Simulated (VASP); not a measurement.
# H4BrN (P4/nmm) in VASP: a series of runs

Runs on H4BrN. Level: r2SCAN. Tasks: single point.

Program: VASP 6.6.1. These are calculated values, not measurements. Logs are shortened: lines on timing, memory, paths and dates and some standing lists are left out, and cuts for length are marked.

### Step 1. The cell of the first run

Symmetry: P4/nmm, No. 129, tetragonal system. The conventional cell has a = 5.733 Å, b = 5.733 Å, c = 4.100 Å, α = 90.00°, β = 90.00°, γ = 90.00°. Within 1.4 Å of H (site symmetry m) lie 1 N at 1.03 Å. Within 3.2 Å of Br (site symmetry 4mm) lie 4 H at 2.40 Å. N (site symmetry -4m2) has 4 H at 1.03 Å within 1.4 Å.

### Step 2. Single point, r2SCAN

The input, POSCAR:

```
H4BrN
1.0
    5.7329510244      0.0000000000      0.0000000000
    0.0000000000      5.7329510244      0.0000000000
    0.0000000000      0.0000000000      4.0999851815
H Br N
8 2 2
Direct
    0.0000000000      0.1472844449      0.1450065231
    0.3527155551      0.5000000000      0.1450065231
    0.0000000000      0.8527155551      0.1450065231
    0.6472844449      0.5000000000      0.1450065231
    0.5000000000      0.3527155551      0.8549934769
    0.8527155551      0.0000000000      0.8549934769
    0.5000000000      0.6472844449      0.8549934769
    0.1472844449      0.0000000000      0.8549934769
    0.0000000000      0.5000000000      0.4601554765
    0.5000000000      0.0000000000      0.5398445235
    0.0000000000      0.0000000000      0.0000000000
    0.5000000000      0.5000000000      0.0000000000
```

The input, INCAR.step1:

```
SYSTEM = H4BrN
ALGO = Normal
EDIFF = 1E-4
ENCUT = 520
GGA = PE
ISMEAR = -1
LASPH = .TRUE.
LCHARG = .FALSE.
LREAL = .FALSE.
LWAVE = .TRUE.
NBANDS = 28
NELM = 100
PREC = Accurate
SIGMA = 0.02
```

The input, INCAR.step2:

```
SYSTEM = H4BrN
ALGO = Normal
EDIFF = 1E-6
ENCUT = 520
ISIF = 2
ISMEAR = -1
ISTART = 1
LASPH = .TRUE.
LCHARG = .FALSE.
LMIXTAU = .TRUE.
LREAL = .FALSE.
LWAVE = .FALSE.
METAGGA = R2SCAN
NBANDS = 28
NELM = 100
PREC = Accurate
SIGMA = 0.02
```

The input, KPOINTS:

```
k-points
0
G
  6 6 6
  0 0 0
```

Potentials or basis: VASP PAW PBE potentials, release 64 (H, Br, N).

Run with:

```console
$ cat potpaw_PBE.64/H/POTCAR potpaw_PBE.64/Br/POTCAR potpaw_PBE.64/N/POTCAR > POTCAR
$ cp INCAR.step1 INCAR
$ mpirun -np 1 vasp_std > vasp.out
$ cp INCAR.step2 INCAR
$ mpirun -np 1 vasp_std > vasp.out
```

OUTCAR:

```text
SYSTEM = H4BrN
   EDIFF = 1E-6
   ENCUT = 520
   ISIF = 2
   ISMEAR = -1
   ISTART = 1
   LASPH = .TRUE.
   LREAL = .FALSE.
   METAGGA = R2SCAN
   NELM = 100
   PREC = Accurate

 ion  position               nearest neighbor table
   1  0.000  0.147  0.145-  11 1.03
   2  0.353  0.500  0.145-  12 1.03
   3  0.000  0.853  0.145-  11 1.03
   4  0.647  0.500  0.145-  12 1.03
   5  0.500  0.353  0.855-  12 1.03
   6  0.853  0.000  0.855-  11 1.03
   7  0.500  0.647  0.855-  12 1.03
   8  0.147  0.000  0.855-  11 1.03
   9  0.000  0.500  0.460-
  10  0.500  0.000  0.540-
  11  0.000  0.000  0.000-   1 1.03   3 1.03   6 1.03   8 1.03
  12  0.500  0.500  0.000-   2 1.03   4 1.03   5 1.03   7 1.03

  LATTYP: Found a simple tetragonal cell.
 ALAT       =     5.7329510244
 C/A-ratio  =     0.7151613827

  Lattice vectors:

 A1 = (   5.7329510244,   0.0000000000,   0.0000000000)
 A2 = (   0.0000000000,   5.7329510244,   0.0000000000)
 A3 = (   0.0000000000,   0.0000000000,   4.0999851815)

Analysis of symmetry for initial positions (statically):
=====================================================================
 Subroutine PRICEL returns:
 Original cell was already a primitive cell.

 Routine SETGRP: Setting up the symmetry group for a
 simple tetragonal supercell.

 Subroutine GETGRP returns: Found 16 space group operations
 (whereof  8 operations were pure point group operations)
 out of a pool of 16 trial point group operations.

The static configuration has the point symmetry D_2d.
 The point group associated with its full space group is D_4h.

Analysis of symmetry for dynamics (positions and initial velocities):
=====================================================================
 Subroutine PRICEL returns:
 Original cell was already a primitive cell.

 Routine SETGRP: Setting up the symmetry group for a
 simple tetragonal supercell.

 Subroutine GETGRP returns: Found 16 space group operations
 (whereof  8 operations were pure point group operations)
 out of a pool of 16 trial point group operations.

The dynamic configuration has the point symmetry D_2d.
 The point group associated with its full space group is D_4h.

 Subroutine INISYM returns: Found 16 space group operations
 (whereof  8 operations are pure point group operations),
 and found     1 'primitive' translations

----------------------------------------------------------------------------------------

                                     Primitive cell

  volume of cell :     134.7531

  direct lattice vectors                    reciprocal lattice vectors
     5.732951024  0.000000000  0.000000000     0.174430236  0.000000000  0.000000000
     0.000000000  5.732951024  0.000000000     0.000000000  0.174430236  0.000000000
     0.000000000  0.000000000  4.099985182     0.000000000  0.000000000  0.243903321

  length of vectors
     5.732951024  5.732951024  4.099985182     0.174430236  0.174430236  0.243903321

  position of ions in fractional coordinates (direct lattice)
     0.000000000  0.147284445  0.145006523
     0.352715555  0.500000000  0.145006523
     0.000000000  0.852715555  0.145006523
     0.647284445  0.500000000  0.145006523
     0.500000000  0.352715555  0.854993477
     0.852715555  0.000000000  0.854993477
     0.500000000  0.647284445  0.854993477
     0.147284445  0.000000000  0.854993477
     0.000000000  0.500000000  0.460155476
     0.500000000  0.000000000  0.539844524
     0.000000000  0.000000000  0.000000000
     0.500000000  0.500000000  0.000000000

  ion indices of the primitive-cell ions
   primitive index   ion index
                 1           1
                 2           2
                 3           3
                 4           4
                 5           5
                 6           6
                 7           7
                 8           8
                 9           9
                10          10
                11          11
                12          12

----------------------------------------------------------------------------------------

 KPOINTS: k-points

Automatic generation of k-mesh.
 Grid dimensions read from file:
 generate k-points for:    6    6    6

 Generating k-lattice:

  Cartesian coordinates                     Fractional coordinates (reciprocal lattice)
     0.029071706  0.000000000  0.000000000     0.166666667  0.000000000  0.000000000
     0.000000000  0.029071706  0.000000000     0.000000000  0.166666667  0.000000000
     0.000000000  0.000000000  0.040650553     0.000000000  0.000000000  0.166666667

  Length of vectors
     0.029071706  0.029071706  0.040650553

  Shift w.r.t. Gamma in fractional coordinates (k-lattice)
     0.000000000  0.000000000  0.000000000

 Subroutine IBZKPT returns following result:
 ===========================================

 Found     40 irreducible k-points:

 Following reciprocal coordinates:
            Coordinates               Weight
  0.000000  0.000000  0.000000      1.000000
  0.166667  0.000000  0.000000      4.000000
  0.333333  0.000000  0.000000      4.000000
  0.500000  0.000000  0.000000      2.000000
  0.166667  0.166667  0.000000      4.000000
  0.333333  0.166667  0.000000      8.000000
[... 16 lines left out ...]
  0.333333  0.000000  0.333333      8.000000
  0.500000  0.000000  0.333333      4.000000
 [... further k-points ...]
   k-points           NKPTS =     40   k-points in BZ     NKDIM =     40   number of bands    NBANDS=     28
   number of dos      NEDOS =    301   number of ions     NIONS =     12
   total plane-waves  NPLWV =  69120
   dimension x,y,z NGX =    48 NGY =   48 NGZ =   30
   dimension x,y,z NGXF=    96 NGYF=   96 NGZF=   60
   ions per type =               8   2   2
   NGX,Y,Z   is equivalent  to a cutoff of  13.92, 13.92, 12.16 a.u.
   NGXF,Y,Z  is equivalent  to a cutoff of  27.84, 27.84, 24.33 a.u.
 SYSTEM =  H4BrN
   PREC   = accura    normal or accurate (medium, high low for compatibility)
   ISTART =      1    job   : 0-new  1-cont  2-samecut
   ICHARG =      0    charge: 1-file 2-atom 10-const
   ISPIN  =      1    spin polarized calculation?
   LNONCOLLINEAR =      F non collinear calculations
   LSORBIT =      F    spin-orbit coupling
   LASPH  =      T    aspherical Exc in radial PAW
   ENCUT  =  520.0 eV  38.22 Ry    6.18 a.u.  10.66 10.66  7.62*2*pi/ulx,y,z
   NELM   =    100;   NELMIN=  2; NELMDL=  0     # of ELM steps
   EDIFF  = 0.1E-05   stopping-criterion for ELM
   LREAL  =      F    real-space projection
   EDIFFG = 0.1E-04   stopping-criterion for IOM
   NSW    =      0    number of steps for IOM
   IBRION =     -1    ionic relax: 0-MD 1-quasi-New 2-CG
   NFREE  =      0    steps in history (QN), initial steepest desc. (CG)
   ISIF   =      2    stress and relaxation
   ISYM   =      2    0-nonsym 1-usesym 2-fastsym
   POTIM  = 0.5000    time-step for ionic-motion
   TEBEG  =    0.0;   TEEND  =   0.0 temperature during run
   PSTRESS=    0.0 pullay stress
   NELECT =      32.0000    total number of electrons
   NUPDOWN=      -1.0000    fix difference up-down
   EMIN   =  10.00;   EMAX   =-10.00  energy-range for DOS
   EFERMI =   0.00;   METHOD = LEGACY
   ISMEAR =    -1;   SIGMA  =   0.02  broadening in eV -4-tet -1-fermi 0-gaus
   EFERMI_NEDOS =   21; number of points for ismear=-14 and -15
   IALGO  =     38    algorithm
   IMIX   =      4    mixing-type and parameters
     AMIX     =   0.40;   BMIX     =  1.00
     AMIX_MAG =   1.60;   BMIX_MAG =  1.00
  volume/ion in A,a.u.               =      11.23        75.78
  Fermi-wavevector in a.u.,A,eV,Ry     =   1.013784  1.915773 13.983484  1.027757
  Thomas-Fermi vector in A             =   2.146973
   LORBIT       =      0    0 simple, 1 ext, 2 COOP (PROOUT), +10 PAW based schemes
   METAGGA = R2SCAN    functional components
   LHFCALC =     F    Hartree Fock is set to
   AEXX    =    0.0000 exact exchange contribution
   IVDW    =     0    specifies the selected vdW correction
   LEPSILON=     F    determine dielectric tensor
   LRPA    =     F    only Hartree local field effects (RPA)
 non-spin polarized calculation
  energy-cutoff  :      520.00
  volume of cell :      134.75
 maximum number of plane-waves:      3680
 NGX is ok and might be reduce to    48
   NGX = 21   NGY = 21   NGZ = 15

 number of electron      31.9999991 magnetization

 Free energy of the ion-electron system (eV)
  ---------------------------------------------------
  ext. energy  EPLUGINS =         0.00000000
  ---------------------------------------------------
  free energy    TOTEN  =       -79.42888162 eV

  energy without entropy =      -79.42888162  energy(sigma->0) =      -79.42888162

 E-fermi :  -0.6334     XC(G=0):  -8.4128

 val. band max:       -1.1188361948   @ k =   0.0000   0.0000   0.0000
 cond. band min:       3.7690859881   @ k =   0.0000   0.0000   0.0000
 fundamental gap:      4.8879221828
 Fermi energy:        -0.6333548670

 k-point     1 :       0.0000    0.0000    0.0000
  band No.  band energies     occupation
      1     -20.2866      2.00000
      2     -20.1715      2.00000
      3     -14.1205      2.00000
      4     -13.9863      2.00000
      5      -9.1257      2.00000
      6      -9.1257      2.00000
[... 20 lines left out ...]
     27      10.4481      0.00000
     28      10.4481      0.00000

 k-point     2 :       0.1667    0.0000    0.0000
  band No.  band energies     occupation
      1     -20.2777      2.00000
      2     -20.1780      2.00000
      3     -14.1253      2.00000
      4     -14.0109      2.00000
      5      -9.1045      2.00000
      6      -9.0580      2.00000
[... 674 lines left out ...]
 k-point    24 :       0.5000    0.0000    0.3333
  band No.  band energies     occupation
      1     -20.1918      2.00000
      2     -20.1918      2.00000
      3     -14.0348      2.00000
      4     -14.0348      2.00000
      5      -8.9119      2.00000
      6      -8.9119      2.00000
[... 20 lines left out ...]
     27       9.3450      0.00000
     28       9.3450      0.00000

 [... further k-points ...]

------------------------ aborting loop because EDIFF is reached ----------------------------------------

  FORCE on cell =-STRESS in cart. coord.  units (eV):
  Direction    XX          YY          ZZ          XY          YZ          ZX
  --------------------------------------------------------------------------------------
  -------------------------------------------------------------------------------------
  Total       -0.0491173     -0.0491173     -0.0603733      0.0000000     -0.0000000      0.0000000
  in kB       -0.5839908     -0.5839908     -0.7178214      0.0000000     -0.0000000      0.0000000
  external PRESSURE =      -0.6286010 kB  Pullay stress =       0.0000000 kB

 VOLUME and BASIS-vectors are now :
 -----------------------------------------------------------------------------
  energy-cutoff  :      520.00
  volume of cell :      134.75
      direct lattice vectors                 reciprocal lattice vectors
     5.732951024  0.000000000  0.000000000     0.174430236  0.000000000  0.000000000
     0.000000000  5.732951024  0.000000000     0.000000000  0.174430236  0.000000000
     0.000000000  0.000000000  4.099985182     0.000000000  0.000000000  0.243903321

 POSITION                                       TOTAL-FORCE (eV/Angst)
 -----------------------------------------------------------------------------------
      0.00000      0.84437      0.59452        -0.000000      0.044934      0.030714
      2.02210      2.86648      0.59452        -0.044934      0.000000      0.030714
      0.00000      4.88858      0.59452        -0.000000     -0.044934      0.030714
      3.71085      2.86648      0.59452         0.044934      0.000000      0.030714
      2.86648      2.02210      3.50546        -0.000000     -0.044934     -0.030714
      4.88858      0.00000      3.50546        -0.044934     -0.000000     -0.030714
      2.86648      3.71085      3.50546         0.000000      0.044934     -0.030714
      0.84437      0.00000      3.50546         0.044934     -0.000000     -0.030714
      0.00000      2.86648      1.88663        -0.000000      0.000000     -0.008774
      2.86648      0.00000      2.21335         0.000000      0.000000      0.008774
      0.00000      0.00000      0.00000        -0.000000      0.000000     -0.000000
      2.86648      2.86648      0.00000        -0.000000      0.000000     -0.000000
 -----------------------------------------------------------------------------------
    total drift:                                0.000000     -0.000000     -0.000000

  FREE ENERGIE OF THE ION-ELECTRON SYSTEM (eV)
  ---------------------------------------------------
  free  energy   TOTEN  =       -79.4288816225 eV

  energy  without entropy=      -79.4288816225  energy(sigma->0) =      -79.42888162
```

Run time: 13 min. Hardware: 1 thread of Intel Xeon 8259CL, shared host; peak memory 0.36 GiB.

What came out:

| Property | Result |
| --- | --- |
| Free energy | -79.4289 eV |
| Pressure | -0.1 GPa |
| Largest force | 0.054 eV/Å |
| Band gap on the k mesh | 4.89 eV |

Forces in eV/Å, atoms in the order of the input:
```
H    0.000  0.045  0.031
H   -0.045  0.000  0.031
H    0.000 -0.045  0.031
H    0.045  0.000  0.031
H    0.000 -0.045 -0.031
H   -0.045  0.000 -0.031
H    0.000  0.045 -0.031
H    0.045  0.000 -0.031
Br   0.000  0.000 -0.009
Br   0.000  0.000  0.009
N    0.000  0.000  0.000
N    0.000  0.000  0.000
```

Caveat: the PAW data sets were made with another functional, which shifts forces and pressure a little. r2SCAN opens gaps a little over a GGA but as a rule still falls short of measured ones.

### Step 3. Single point, r2SCAN

This run uses another cell than the first one, of 10.56 Å³/atom.

The input, POSCAR:

```
H4BrN
1.0
    5.6159191900      0.0000000000      0.0000000000
    0.0000000000      5.6159191900      0.0000000000
    0.0000000000      0.0000000000      4.0162885300
H Br N
8 2 2
Direct
    0.0000000000      0.1500419472      0.1484109182
    0.3499580528      0.5000000000      0.1484109182
    0.0000000000      0.8499580528      0.1484109182
    0.6500419472      0.5000000000      0.1484109182
    0.5000000000      0.3499580528      0.8515890818
    0.8499580528      0.0000000000      0.8515890818
    0.5000000000      0.6500419472      0.8515890818
    0.1500419472      0.0000000000      0.8515890818
    0.0000000000      0.5000000000      0.4787642870
    0.5000000000      0.0000000000      0.5212357130
    0.0000000000      0.0000000000      0.0000000000
    0.5000000000      0.5000000000      0.0000000000
```

The input, INCAR.step1:

```
SYSTEM = H4BrN
  PREC = Accurate
  ENCUT = 520
  ISMEAR = -1
  SIGMA = 0.02
  LREAL = .False.
  LASPH = .True.
  NELM = 80
  NBANDS = 28
  GGA = PE
  ALGO = Normal
  EDIFF = 1E-4
  LWAVE = .True.
  LCHARG = .False.
```

The input, INCAR.step2:

```
SYSTEM = H4BrN
  PREC = Accurate
  ENCUT = 520
  EDIFF = 1E-6
  ISMEAR = -1
  SIGMA = 0.02
  LREAL = .False.
  LASPH = .True.
  NELM = 80
  ALGO = Normal
  ISIF = 2
  LWAVE = .False.
  LCHARG = .False.
  METAGGA = R2SCAN
  LMIXTAU = .True.
  NBANDS = 28
  ISTART = 1
```

The input, KPOINTS:

```
Automatic mesh
0
Gamma
  6 6 8
  0 0 0
```

Potentials or basis: VASP PAW PBE potentials, release 64 (H, Br, N).

Run with:

```console
$ cat potpaw_PBE.64/H/POTCAR potpaw_PBE.64/Br/POTCAR potpaw_PBE.64/N/POTCAR > POTCAR
$ cp INCAR.step1 INCAR
$ mpirun -np 1 vasp_std > vasp.out
$ cp INCAR.step2 INCAR
$ mpirun -np 1 vasp_std > vasp.out
```

Wall time 15 min (1 thread of Intel Xeon 8259CL, shared host); peak memory 0.33 GiB.

Results (log left out):

| Property | Result |
| --- | --- |
| Free energy | -79.4050 eV |
| Pressure | 1.1 GPa |
| Largest force | 0.057 eV/Å |
| Band gap on the k mesh | 5.07 eV |

Forces in eV/Å, atoms in the order of the input:
```
H    0.000  0.049  0.029
H   -0.049  0.000  0.029
H    0.000 -0.049  0.029
H    0.049  0.000  0.029
H    0.000 -0.049 -0.029
H   -0.049  0.000 -0.029
H    0.000  0.049 -0.029
H    0.049  0.000 -0.029
Br   0.000  0.000 -0.003
Br   0.000  0.000  0.003
N    0.000  0.000  0.000
N    0.000  0.000  0.000
```

Stress tensor (GPa, compression positive):
```
1.14 0.00 0.00
0.00 1.14 0.00
0.00 0.00 0.88
```

Levels at points of the mesh, in eV from the valence-band top:
```
           k point  band 13  band 14  band 15  band 16  band 17  band 18  band 19  band 20
(0.00, 0.00, 0.00)    -0.04    -0.03    -0.03     0.00     5.07     6.25     7.46     7.61
(0.50, 0.00, 0.00)    -0.59    -0.59    -0.09    -0.09     6.87     6.87     8.48     8.48
(0.50, 0.50, 0.00)    -0.18    -0.18    -0.15    -0.15     8.02     8.02     9.07     9.07
(0.00, 0.00, 0.50)    -1.42    -1.40    -0.15    -0.15     7.96     8.59     8.75     8.75
(0.50, 0.00, 0.50)    -0.85    -0.85    -0.54    -0.54     7.41     7.41     8.51     8.51
(0.50, 0.50, 0.50)    -0.96    -0.96    -0.01    -0.01     6.40     6.40     7.39     7.39
```

Caveat: the PAW data sets were made with another functional, which shifts forces and pressure a little.
